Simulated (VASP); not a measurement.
# Mg16H31 (a cell with a defect) in VASP: a series of runs

The runs below take Mg16H31 (a cell with a defect) through single point, relaxation of the atoms, with r2SCAN.

Program: VASP 6.6.1. These are calculated values, not measurements. Logs are shortened: lines on timing, memory, paths and dates and some standing lists are left out, and cuts for length are marked.

### 1 The cell of the first run

The cell holds a defect, 47 atoms: a = 8.559 Å, b = 8.559 Å, c = 8.559 Å, α = 116.90°, β = 101.74°, γ = 110.12°.

### 2 Single point, r2SCAN

POSCAR

```
Mg16H31
1.0
   -4.4781963600      5.4013991000      4.9019739500
    4.4781963600     -5.4013991000      4.9019739500
    4.4781963600      5.4013991000     -4.9019739500
Mg H
16 31
Direct
    0.2917683431      0.1266850802      0.6654149015
    0.2911284305      0.6282167748      0.1791259127
    0.7783752614      0.1165535514      0.1629677614
    0.7944229341      0.6297880365      0.6642545885
    0.4581158265      0.1250387122      0.3347426576
    0.4677635044      0.6268662548      0.8664786150
    0.9643167072      0.1291880022      0.8276827194
    0.9564906508      0.6226743779      0.3346579367
    0.1760203313      0.3342777383      0.2905055564
    0.2096855955      0.8760546602      0.8333800149
    0.7105283089      0.3836984953      0.8327937423
    0.7124352265      0.8768442162      0.3415355492
    0.0459749679      0.3800502250      0.6640207226
    0.0390842512      0.8677323669      0.1645463500
    0.5410988155      0.3753723098      0.1672287814
    0.5590197708      0.9171378422      0.6842444909
    0.1595794328      0.0765122386      0.8111595421
    0.1580820714      0.5675756902      0.3222993268
    0.6527464493      0.0700059962      0.3112289064
    0.6468582984      0.5714304584      0.7993835694
    0.1062420786      0.4115928742      0.9207204142
    0.0941683497      0.9029595763      0.4182595575
    0.5866783677      0.4080534639      0.4212070060
    0.5843992069      0.8876339474      0.9016596362
    0.2712358941      0.3507495224      0.6853581651
    0.2638028949      0.8442278301      0.1922235281
    0.7606784326      0.3418748250      0.1901408452
    0.7605262681      0.8503835520      0.6871528575
    0.4884100387      0.1727510539      0.5827400440
    0.4866495077      0.6753606651      0.1003761530
    0.9637724184      0.1571856664      0.0612322120
    0.9890885371      0.6754182931      0.5822581296
    0.0109268377      0.3133014353      0.4085724893
    0.0140743697      0.8244722820      0.9183395683
    0.5142442033      0.3331922202      0.9196707412
    0.5143358659      0.8251597255      0.4268638851
    0.2320466252      0.1495974859      0.3070017229
    0.2472650676      0.6541556937      0.7962367071
    0.7513228667      0.1763218251      0.8201447365
    0.7375057572      0.6545803736      0.3149798294
    0.4089395698      0.0941840764      0.0820438190
    0.9119547218      0.1010193633      0.5817813853
    0.9060287310      0.5926943898      0.0828089811
    0.3403097417      0.4213341413      0.1921473955
    0.3457292175      0.9270477433      0.6893066520
    0.8475097005      0.4315012793      0.6883622404
    0.8328246165      0.9132680714      0.1779538849
```

INCAR.step1

```
  PREC = Accurate
  ENCUT = 520
  ISMEAR = 0
  SIGMA = 0.01
  LREAL = Auto
  LASPH = T
  NELM = 80
  NBANDS = 60
  NELECT = 62.0
  GGA = PE
  ALGO = Normal
  EDIFF = 1E-4
  LWAVE = T
  LCHARG = F
```

INCAR.step2

```
  PREC = Accurate
  ENCUT = 520
  EDIFF = 1E-7
  ISMEAR = 0
  SIGMA = 0.01
  LREAL = Auto
  LASPH = T
  NELM = 80
  ALGO = Normal
  ISIF = 2
  LWAVE = F
  LCHARG = F
  METAGGA = R2SCAN
  LMIXTAU = T
  NBANDS = 60
  NELECT = 62.0
  ISTART = 1
```

KPOINTS

```
regular mesh
0
Gamma
  1 1 1
```

Potentials or basis: VASP PAW PBE potentials, release 64 (Mg, H).

On the command line:

```sh
> cat potpaw_PBE.64/Mg/POTCAR potpaw_PBE.64/H/POTCAR > POTCAR
> cp INCAR.step1 INCAR
> mpirun -np 1 vasp_gam > vasp.out
> cp INCAR.step2 INCAR
> mpirun -np 1 vasp_gam > vasp.out
```

OUTCAR:

```text
PREC = Accurate
   ENCUT = 520
   EDIFF = 1E-7
   ISMEAR = 0
   LREAL = Auto
   LASPH = T
   NELM = 80
   ISIF = 2
   METAGGA = R2SCAN
   NELECT = 62.0
   ISTART = 1

 ion  position               nearest neighbor table
   1  0.292  0.127  0.665-  22 1.91  25 1.92  17 1.94  29 1.94  45 2.00  35 2.00  10 3.05  11 3.06
                             7 3.37   6 3.38  16 3.38   5 3.41   8 3.46  13 3.50  14 3.51  15 3.52
   2  0.291  0.628  0.179-  26 1.90  30 1.91  21 1.92  18 1.95  36 1.97  44 2.00   9 3.01  12 3.08
                             6 3.33   8 3.39   5 3.44   7 3.44  14 3.47  15 3.51  16 3.53  13 3.61
   3  0.778  0.117  0.163-  27 1.90  19 1.91  31 1.96  24 1.97  47 2.00  33 2.00   9 2.92  12 3.04
                             6 3.32   5 3.37  16 3.40   8 3.47  15 3.48  13 3.52  14 3.58   7 3.58
   4  0.794  0.630  0.664-  23 1.92  32 1.92  28 1.94  20 1.97  46 1.98  34 1.99  10 3.03  11 3.03
                             8 3.37   7 3.44   5 3.47  15 3.49  13 3.52  14 3.52   6 3.57  16 3.65
   5  0.458  0.125  0.335-  19 1.90  29 1.91  26 1.95  23 1.96  41 1.99  37 2.00  15 3.05  14 3.06
                             3 3.37   1 3.41   2 3.44   4 3.47  11 3.49  10 3.52   9 3.52  12 3.53
   6  0.468  0.627  0.866-  30 1.81  20 1.88  25 1.93  24 1.95  38 1.99  13 3.06   3 3.32  12 3.33
                             2 3.33   1 3.38  11 3.38  16 3.45   4 3.57  10 3.61
   7  0.964  0.129  0.828-  17 1.89  31 1.90  42 1.94  21 1.95  28 1.97  39 1.99  16 2.96  13 3.02
                             9 3.26   1 3.37  12 3.41   4 3.44   2 3.44  10 3.51  11 3.56   3 3.58
   8  0.956  0.623  0.335-  32 1.89  18 1.95  27 1.95  22 1.95  40 1.97  43 1.99  15 3.03  14 3.03
                             4 3.37   2 3.39   1 3.46   3 3.47  12 3.49  10 3.50   9 3.52  11 3.53
   9  0.176  0.334  0.291-  31 1.85  37 1.86  44 1.89  33 1.90  18 1.95   3 2.92   2 3.01   7 3.26
                            14 3.29  15 3.45  13 3.50   5 3.52   8 3.52
  10  0.210  0.876  0.833-  41 1.91  38 1.93  45 1.95  34 1.95  32 1.98  17 1.98   4 3.03   1 3.05
                            13 3.41  15 3.43  16 3.45  14 3.46   8 3.50   7 3.51   5 3.52   6 3.61
  11  0.711  0.384  0.833-  39 1.88  43 1.90  46 1.95  35 1.97  20 1.98  29 1.98   4 3.03   1 3.06
                            16 3.23  14 3.35   6 3.38  13 3.47  15 3.48   5 3.49   8 3.53   7 3.56
  12  0.712  0.877  0.342-  42 1.89  40 1.90  30 1.96  47 1.97  36 1.97  19 1.99   3 3.04   2 3.08
                             6 3.33  16 3.38   7 3.41  15 3.43  14 3.45  13 3.45   8 3.49   5 3.53
  13  0.046  0.380  0.664-  33 1.92  46 1.92  38 1.94  42 1.94  25 2.01  21 2.02   7 3.02   6 3.06
                            10 3.41  12 3.45  11 3.47   9 3.50   1 3.50   4 3.52   3 3.52   2 3.61
  14  0.039  0.868  0.165-  43 1.92  34 1.92  47 1.95  37 1.95  26 1.98  22 1.98   8 3.03   5 3.06
                             9 3.29  11 3.35  12 3.45  10 3.46   2 3.47   1 3.51   4 3.52   3 3.58
  15  0.541  0.375  0.167-  44 1.92  35 1.93  40 1.94  41 1.95  27 1.98  23 2.00   8 3.03   5 3.05
                            12 3.43  10 3.43   9 3.45   3 3.48  11 3.48   4 3.49   2 3.51   1 3.52
  16  0.559  0.917  0.684-  39 1.83  45 1.86  36 1.87  24 1.97  28 1.99   7 2.96  11 3.23   1 3.38
                            12 3.38   3 3.40   6 3.45  10 3.45   2 3.53   4 3.65
  17  0.160  0.077  0.811-   7 1.89   1 1.94  10 1.98
  18  0.158  0.568  0.322-   8 1.95   2 1.95   9 1.95
  19  0.653  0.070  0.311-   5 1.90   3 1.91  12 1.99
  20  0.647  0.571  0.799-   6 1.88   4 1.97  11 1.98
  21  0.106  0.412  0.921-   2 1.92   7 1.95  13 2.02
[... 255 lines left out ...]
   METAGGA = R2SCAN    functional components
   LHFCALC =     F    Hartree Fock is set to
   AEXX    =    0.0000 exact exchange contribution
   IVDW    =     0    specifies the selected vdW correction
   LEPSILON=     F    determine dielectric tensor
   LRPA    =     F    only Hartree local field effects (RPA)
 non-spin polarized calculation
 Gauss-broadening in eV      SIGMA  =   0.01
  energy-cutoff  :      520.00
  volume of cell :      474.29
 maximum number of plane-waves:      6366
 NGX is ok and might be reduce to    64
   NGX = 31   NGY = 31   NGZ = 31

 number of electron      62.0000001 magnetization

 Free energy of the ion-electron system (eV)
  ---------------------------------------------------
  ext. energy  EPLUGINS =         0.00000000
  ---------------------------------------------------
  free energy    TOTEN  =      -185.39528211 eV

  energy without entropy =     -185.39528211  energy(sigma->0) =     -185.39528211

 E-fermi :  -0.4220     XC(G=0):  -8.6816

 val. band max:       -0.5082699716   @ k =   0.0000   0.0000   0.0000
 cond. band min:       3.6682208660   @ k =   0.0000   0.0000   0.0000
 fundamental gap:      4.1764908376
 Fermi energy:        -0.4220034489

 k-point     1 :       0.0000    0.0000    0.0000
  band No.  band energies     occupation
      1      -7.2902      2.00000
      2      -5.0048      2.00000
      3      -4.9441      2.00000
      4      -4.9042      2.00000
      5      -4.8119      2.00000
      6      -4.7703      2.00000
[... 35 lines left out ...]
     42       5.3880      0.00000
     43       6.0096      0.00000
 [bands above 43 left out]

------------------------ aborting loop because EDIFF is reached ----------------------------------------

  FORCE on cell =-STRESS in cart. coord.  units (eV):
  Direction    XX          YY          ZZ          XY          YZ          ZX
  --------------------------------------------------------------------------------------
  -------------------------------------------------------------------------------------
  Total       -2.5814551     -6.2378833     -0.8439302      1.1933319      0.4336208      0.9386599
  in kB       -8.7203670    -21.0720814     -2.8508656      4.0311731      1.4648067      3.1708700
  external PRESSURE =     -10.8811047 kB  Pullay stress =       0.0000000 kB

 VOLUME and BASIS-vectors are now :
 -----------------------------------------------------------------------------
  energy-cutoff  :      520.00
  volume of cell :      474.29
      direct lattice vectors                 reciprocal lattice vectors
    -4.478196360  5.401399100  4.901973950     0.000000000  0.092568609  0.101999726
     4.478196360 -5.401399100  4.901973950     0.111652094  0.000000000  0.101999726
     4.478196360  5.401399100 -4.901973950     0.111652094  0.092568609  0.000000000

 POSITION                                       TOTAL-FORCE (eV/Angst)
 -----------------------------------------------------------------------------------
      2.24058      4.48585     -1.21060         0.000919      0.008209     -0.000002
      2.31171     -0.85322      3.62854        -0.008965      0.003877      0.007448
     -2.23397      4.45502      3.58805        -0.001045      0.009338      0.003911
      2.23740      4.47716      3.72529         0.007976      0.015655      0.001968
      0.00746      3.60716      1.21771         0.000948     -0.004205      0.008489
      4.59275      3.82082      1.11839        -0.000636     -0.009813     -0.002797
[... 39 lines left out ...]
      1.21965      5.96515      2.89534         0.002634      0.005483     -0.000777
      1.15715      0.52669      7.68698         0.004855      0.001921      0.004577
 -----------------------------------------------------------------------------------
    total drift:                                0.000617     -0.000191      0.000396

  FREE ENERGIE OF THE ION-ELECTRON SYSTEM (eV)
  ---------------------------------------------------
  free  energy   TOTEN  =      -185.3952821064 eV

  energy  without entropy=     -185.3952821064  energy(sigma->0) =     -185.39528211
```

Wall time 3.1 min (1 thread of AMD EPYC 9R45 (Zen 5), shared host); peak memory 0.57 GiB.

Results:

```
Free energy   : -185.3953 eV
Largest force : 0.018 eV/Å
```

Forces in eV/Å, atoms in the order of the input:
```
Mg   0.001  0.008  0.000
Mg  -0.009  0.004  0.007
Mg  -0.001  0.009  0.004
Mg   0.008  0.016  0.002
Mg   0.001 -0.004  0.008
Mg  -0.001 -0.010 -0.003
Mg   0.000 -0.009 -0.006
Mg   0.002 -0.017 -0.004
Mg  -0.006 -0.008 -0.010
Mg   0.003 -0.013 -0.003
Mg  -0.004 -0.006 -0.005
Mg   0.003 -0.008  0.002
Mg  -0.008  0.012 -0.006
Mg   0.001  0.003  0.000
Mg   0.000  0.012  0.008
Mg  -0.003  0.008  0.011
H   -0.004  0.003 -0.002
H   -0.001 -0.001  0.001
H   -0.006 -0.004  0.001
H   -0.005 -0.006 -0.003
H    0.002  0.007 -0.005
H   -0.004 -0.002  0.004
H   -0.002  0.001 -0.002
H   -0.002  0.001 -0.006
H    0.000  0.003 -0.002
H   -0.001  0.005  0.000
H    0.000  0.005 -0.003
H    0.000  0.004 -0.002
H    0.000 -0.006  0.001
H    0.005 -0.010 -0.001
H    0.009  0.008  0.002
H    0.007 -0.003 -0.005
H   -0.002  0.006  0.007
H   -0.006  0.007 -0.001
H   -0.001  0.005 -0.004
H   -0.006 -0.004  0.000
H    0.001 -0.002  0.006
H    0.004 -0.003 -0.004
H   -0.001  0.003  0.005
H   -0.002 -0.008  0.003
H    0.002 -0.007  0.001
H    0.005 -0.007 -0.005
H    0.000 -0.002  0.004
H    0.004  0.000 -0.003
H    0.008  0.004  0.002
H    0.003  0.005 -0.001
H    0.005  0.002  0.005
```

Levels at points of the mesh, in eV from the Fermi level:
```tsv
k point	band 28	band 29	band 30	band 31	band 32	band 33	band 34	band 35
(0.00, 0.00, 0.00)	-0.45	-0.42	-0.37	-0.09	4.09	4.33	4.78	4.83
```

Caveat: the k points lie up to 0.95 Å⁻¹ apart; the cell carries a net charge on a neutralising background, which shifts energy and pressure; the cell is charged against a uniform background, so pressure and absolute levels hang on convention; the PAW data sets were made with another functional, which shifts forces and pressure a little.

### 3 Relaxation of the atoms, r2SCAN

POSCAR

```
Mg16H31
1.0
   -4.4781963600      5.4013991000      4.9019739500
    4.4781963600     -5.4013991000      4.9019739500
    4.4781963600      5.4013991000     -4.9019739500
Mg H
16 31
Direct
    0.2920237700      0.1250000000      0.6670237700
    0.2920237700      0.6250000000      0.1670237700
    0.7920237700      0.1250000000      0.1670237700
    0.7920237700      0.6250000000      0.6670237700
    0.4579762300      0.1250000000      0.3329762300
    0.4579762300      0.6250000000      0.8329762300
    0.9579762300      0.1250000000      0.8329762300
    0.9579762300      0.6250000000      0.3329762300
    0.2079762300      0.3750000000      0.3329762300
    0.2079762300      0.8750000000      0.8329762300
    0.7079762300      0.3750000000      0.8329762300
    0.7079762300      0.8750000000      0.3329762300
    0.0420237700      0.3750000000      0.6670237700
    0.0420237700      0.8750000000      0.1670237700
    0.5420237700      0.3750000000      0.1670237700
    0.5420237700      0.8750000000      0.6670237700
    0.1549272100      0.0738861600      0.8090354000
    0.1549272100      0.5738861600      0.3090354000
    0.6549272100      0.0738861600      0.3090354000
    0.6549272100      0.5738861600      0.8090354000
    0.0950727900      0.4041081800      0.9189589500
    0.0950727900      0.9041081800      0.4189589500
    0.5950727900      0.4041081800      0.4189589500
    0.5950727900      0.9041081800      0.9189589500
    0.2648507700      0.3458918200      0.6909646000
    0.2648507700      0.8458918200      0.1909646000
    0.7648507700      0.3458918200      0.1909646000
    0.7648507700      0.8458918200      0.6909646000
    0.4851492300      0.1761138400      0.5810410500
    0.4851492300      0.6761138400      0.0810410500
    0.9851492300      0.1761138400      0.0810410500
    0.9851492300      0.6761138400      0.5810410500
    0.0148507700      0.3238861600      0.4189589500
    0.0148507700      0.8238861600      0.9189589500
    0.5148507700      0.3238861600      0.9189589500
    0.5148507700      0.8238861600      0.4189589500
    0.2351492300      0.1541081800      0.3090354000
    0.2351492300      0.6541081800      0.8090354000
    0.7351492300      0.1541081800      0.8090354000
    0.7351492300      0.6541081800      0.3090354000
    0.4049272100      0.0958918200      0.0810410500
    0.9049272100      0.0958918200      0.5810410500
    0.9049272100      0.5958918200      0.0810410500
    0.3450727900      0.4261138400      0.1909646000
    0.3450727900      0.9261138400      0.6909646000
    0.8450727900      0.4261138400      0.6909646000
    0.8450727900      0.9261138400      0.1909646000
```

INCAR.step1

```
PREC = Accurate
ENCUT = 520
ISMEAR = 0
SIGMA = 0.01
LREAL = Auto
LASPH = T
NELM = 60
NELECT = 62.0
GGA = PE
ALGO = Normal
EDIFF = 1E-4
LWAVE = T
LCHARG = F
```

INCAR.step2

```
PREC = Accurate
ENCUT = 520
EDIFF = 1E-6
ISMEAR = 0
SIGMA = 0.01
LREAL = Auto
LASPH = T
NELM = 60
ALGO = Normal
ISIF = 2
LWAVE = F
LCHARG = F
METAGGA = R2SCAN
LMIXTAU = T
IBRION = 2
NSW = 90
EDIFFG = -0.02
NELECT = 62.0
ISTART = 1
```

KPOINTS

```
Automatic mesh
0
Gamma
  1 1 1
```

Potentials or basis: VASP PAW PBE potentials, release 64 (Mg, H).

On the command line:

```sh
> cat potpaw_PBE.64/Mg/POTCAR potpaw_PBE.64/H/POTCAR > POTCAR
> cp INCAR.step1 INCAR
> mpirun -np 1 vasp_gam > vasp.out
> cp INCAR.step2 INCAR
> mpirun -np 1 vasp_gam > vasp.out
```

Run time: 35 min. Hardware: 1 thread of AMD EPYC 9R45 (Zen 5), shared host; peak memory 0.67 GiB.

It converged, with:

* Free energy: -185.3952 eV
* Energy gained by relaxing: 18.7 meV/atom
* Ionic steps: 16
* Largest force after relaxing: 0.018 eV/Å

Forces in eV/Å, atoms in the order of the input:
```
Mg   0.003 -0.008 -0.002
Mg   0.000  0.001  0.001
Mg  -0.002  0.003 -0.005
Mg  -0.004  0.003 -0.003
Mg  -0.003 -0.002  0.002
Mg   0.003 -0.002 -0.009
Mg  -0.004  0.014 -0.001
Mg   0.003  0.007 -0.003
Mg   0.001  0.006 -0.002
Mg  -0.007 -0.003  0.005
Mg   0.005 -0.005  0.001
Mg   0.003  0.002  0.001
Mg  -0.011  0.004  0.008
Mg  -0.004 -0.004 -0.001
Mg  -0.004 -0.001 -0.003
Mg   0.002  0.001 -0.009
H    0.003  0.007  0.002
H    0.003 -0.001  0.000
H    0.001 -0.002  0.004
H   -0.002  0.005  0.004
H    0.006 -0.004 -0.003
H   -0.003 -0.001 -0.004
H    0.000 -0.001 -0.003
H   -0.006  0.003  0.009
H   -0.009  0.001  0.013
H   -0.001  0.001 -0.005
H   -0.002  0.006 -0.009
H    0.003  0.007 -0.002
H    0.006 -0.012  0.002
H    0.001 -0.006 -0.003
H    0.006 -0.003  0.008
H   -0.002 -0.008  0.006
H   -0.002  0.005  0.003
H    0.001  0.002  0.001
H    0.003 -0.005 -0.001
H   -0.006  0.006 -0.007
H   -0.002  0.002 -0.002
H   -0.003  0.001  0.008
H    0.007 -0.012  0.004
H    0.004  0.008  0.000
H    0.005 -0.003 -0.003
H    0.002 -0.006 -0.009
H    0.000 -0.005 -0.003
H    0.001 -0.004 -0.001
H    0.007  0.005  0.015
H    0.000 -0.004 -0.002
H   -0.002  0.002 -0.003
```

The path:
```tsv
step	energy change (eV)	largest force (eV/Å)	pressure (GPa)
1	0.0000	1.7743	-1.31
2	-0.4501	1.0309	-1.16
3	-0.6137	0.7217	-0.92
4	-0.7078	0.4121	-0.94
5	-0.7839	0.2810	-0.95
6	-0.8254	0.1196	-0.98
7	-0.8384	0.1631	-1.00
8	-0.8545	0.0806	-1.01
9	-0.8611	0.0888	-1.01
10	-0.8698	0.0498	-1.02
11	-0.8712	0.0783	-1.03
12	-0.8751	0.0328	-1.03
13	-0.8756	0.0551	-1.04
14	-0.8778	0.0265	-1.05
15	-0.8779	0.0328	-1.05
16	-0.8787	0.0176	-1.05
```

Final structure:
```cif
data_structure
_symmetry_space_group_name_H-M 'P 1'
_symmetry_Int_Tables_number 1
_cell_length_a 8.5591
_cell_length_b 8.5591
_cell_length_c 8.5591
_cell_angle_alpha 116.905
_cell_angle_beta 101.742
_cell_angle_gamma 110.120
_cell_volume 474.29
loop_
_atom_site_label
_atom_site_type_symbol
_atom_site_fract_x
_atom_site_fract_y
_atom_site_fract_z
_atom_site_occupancy
Mg1 Mg 0.29276 0.12678 0.66649 1
Mg2 Mg 0.29155 0.62846 0.17885 1
Mg3 Mg 0.77887 0.11721 0.16296 1
Mg4 Mg 0.79484 0.63024 0.66562 1
Mg5 Mg 0.45890 0.12585 0.33535 1
Mg6 Mg 0.46686 0.62707 0.86568 1
Mg7 Mg 0.96373 0.12865 0.82719 1
Mg8 Mg 0.95669 0.62368 0.33491 1
Mg9 Mg 0.17586 0.33476 0.29020 1
Mg10 Mg 0.20933 0.87622 0.83387 1
Mg11 Mg 0.71103 0.38381 0.83362 1
Mg12 Mg 0.71229 0.87729 0.34070 1
Mg13 Mg 0.04575 0.37964 0.66452 1
Mg14 Mg 0.04030 0.86917 0.16585 1
Mg15 Mg 0.54222 0.37610 0.16830 1
Mg16 Mg 0.55909 0.91732 0.68366 1
H1 H 0.15887 0.07572 0.81064 1
H2 H 0.15798 0.56775 0.32166 1
H3 H 0.65295 0.07026 0.31074 1
H4 H 0.64536 0.57026 0.79844 1
H5 H 0.10651 0.41094 0.92120 1
H6 H 0.09515 0.90399 0.41891 1
H7 H 0.58834 0.40839 0.42174 1
H8 H 0.58371 0.88767 0.90149 1
H9 H 0.27082 0.35045 0.68698 1
H10 H 0.26462 0.84512 0.19265 1
H11 H 0.76168 0.34282 0.19039 1
H12 H 0.75998 0.84980 0.68663 1
H13 H 0.48926 0.17217 0.58322 1
H14 H 0.48672 0.67590 0.09984 1
H15 H 0.96397 0.15653 0.06115 1
H16 H 0.98860 0.67563 0.58265 1
H17 H 0.01151 0.31419 0.40921 1
H18 H 0.01422 0.82459 0.91907 1
H19 H 0.51499 0.33189 0.92013 1
H20 H 0.51463 0.82639 0.42645 1
H21 H 0.23319 0.15128 0.30796 1
H22 H 0.24619 0.65404 0.79734 1
H23 H 0.75202 0.17633 0.82114 1
H24 H 0.73744 0.65500 0.31346 1
H25 H 0.40923 0.09472 0.08220 1
H26 H 0.91122 0.10099 0.58168 1
H27 H 0.90693 0.59382 0.08323 1
H28 H 0.34171 0.42262 0.19362 1
H29 H 0.34492 0.92561 0.68870 1
H30 H 0.84817 0.43207 0.68990 1
H31 H 0.83412 0.91494 0.17876 1
```

Levels at points of the mesh, in eV from the Fermi level:
| k point | band 27 | band 28 | band 29 | band 30 | band 31 | band 32 | band 33 | band 34 | band 35 | band 36 |
| --- | --- | --- | --- | --- | --- | --- | --- | --- | --- | --- |
| (0.00, 0.00, 0.00) | -0.51 | -0.45 | -0.41 | -0.36 | -0.08 | 4.09 | 4.34 | 4.79 | 4.85 | 4.88 |

Caveat: the k points lie up to 0.95 Å⁻¹ apart; the cell carries a net charge on a neutralising background, which shifts energy and pressure; the cell is charged against a uniform background, so pressure and absolute levels hang on convention; the PAW data sets were made with another functional, which shifts forces and pressure a little.
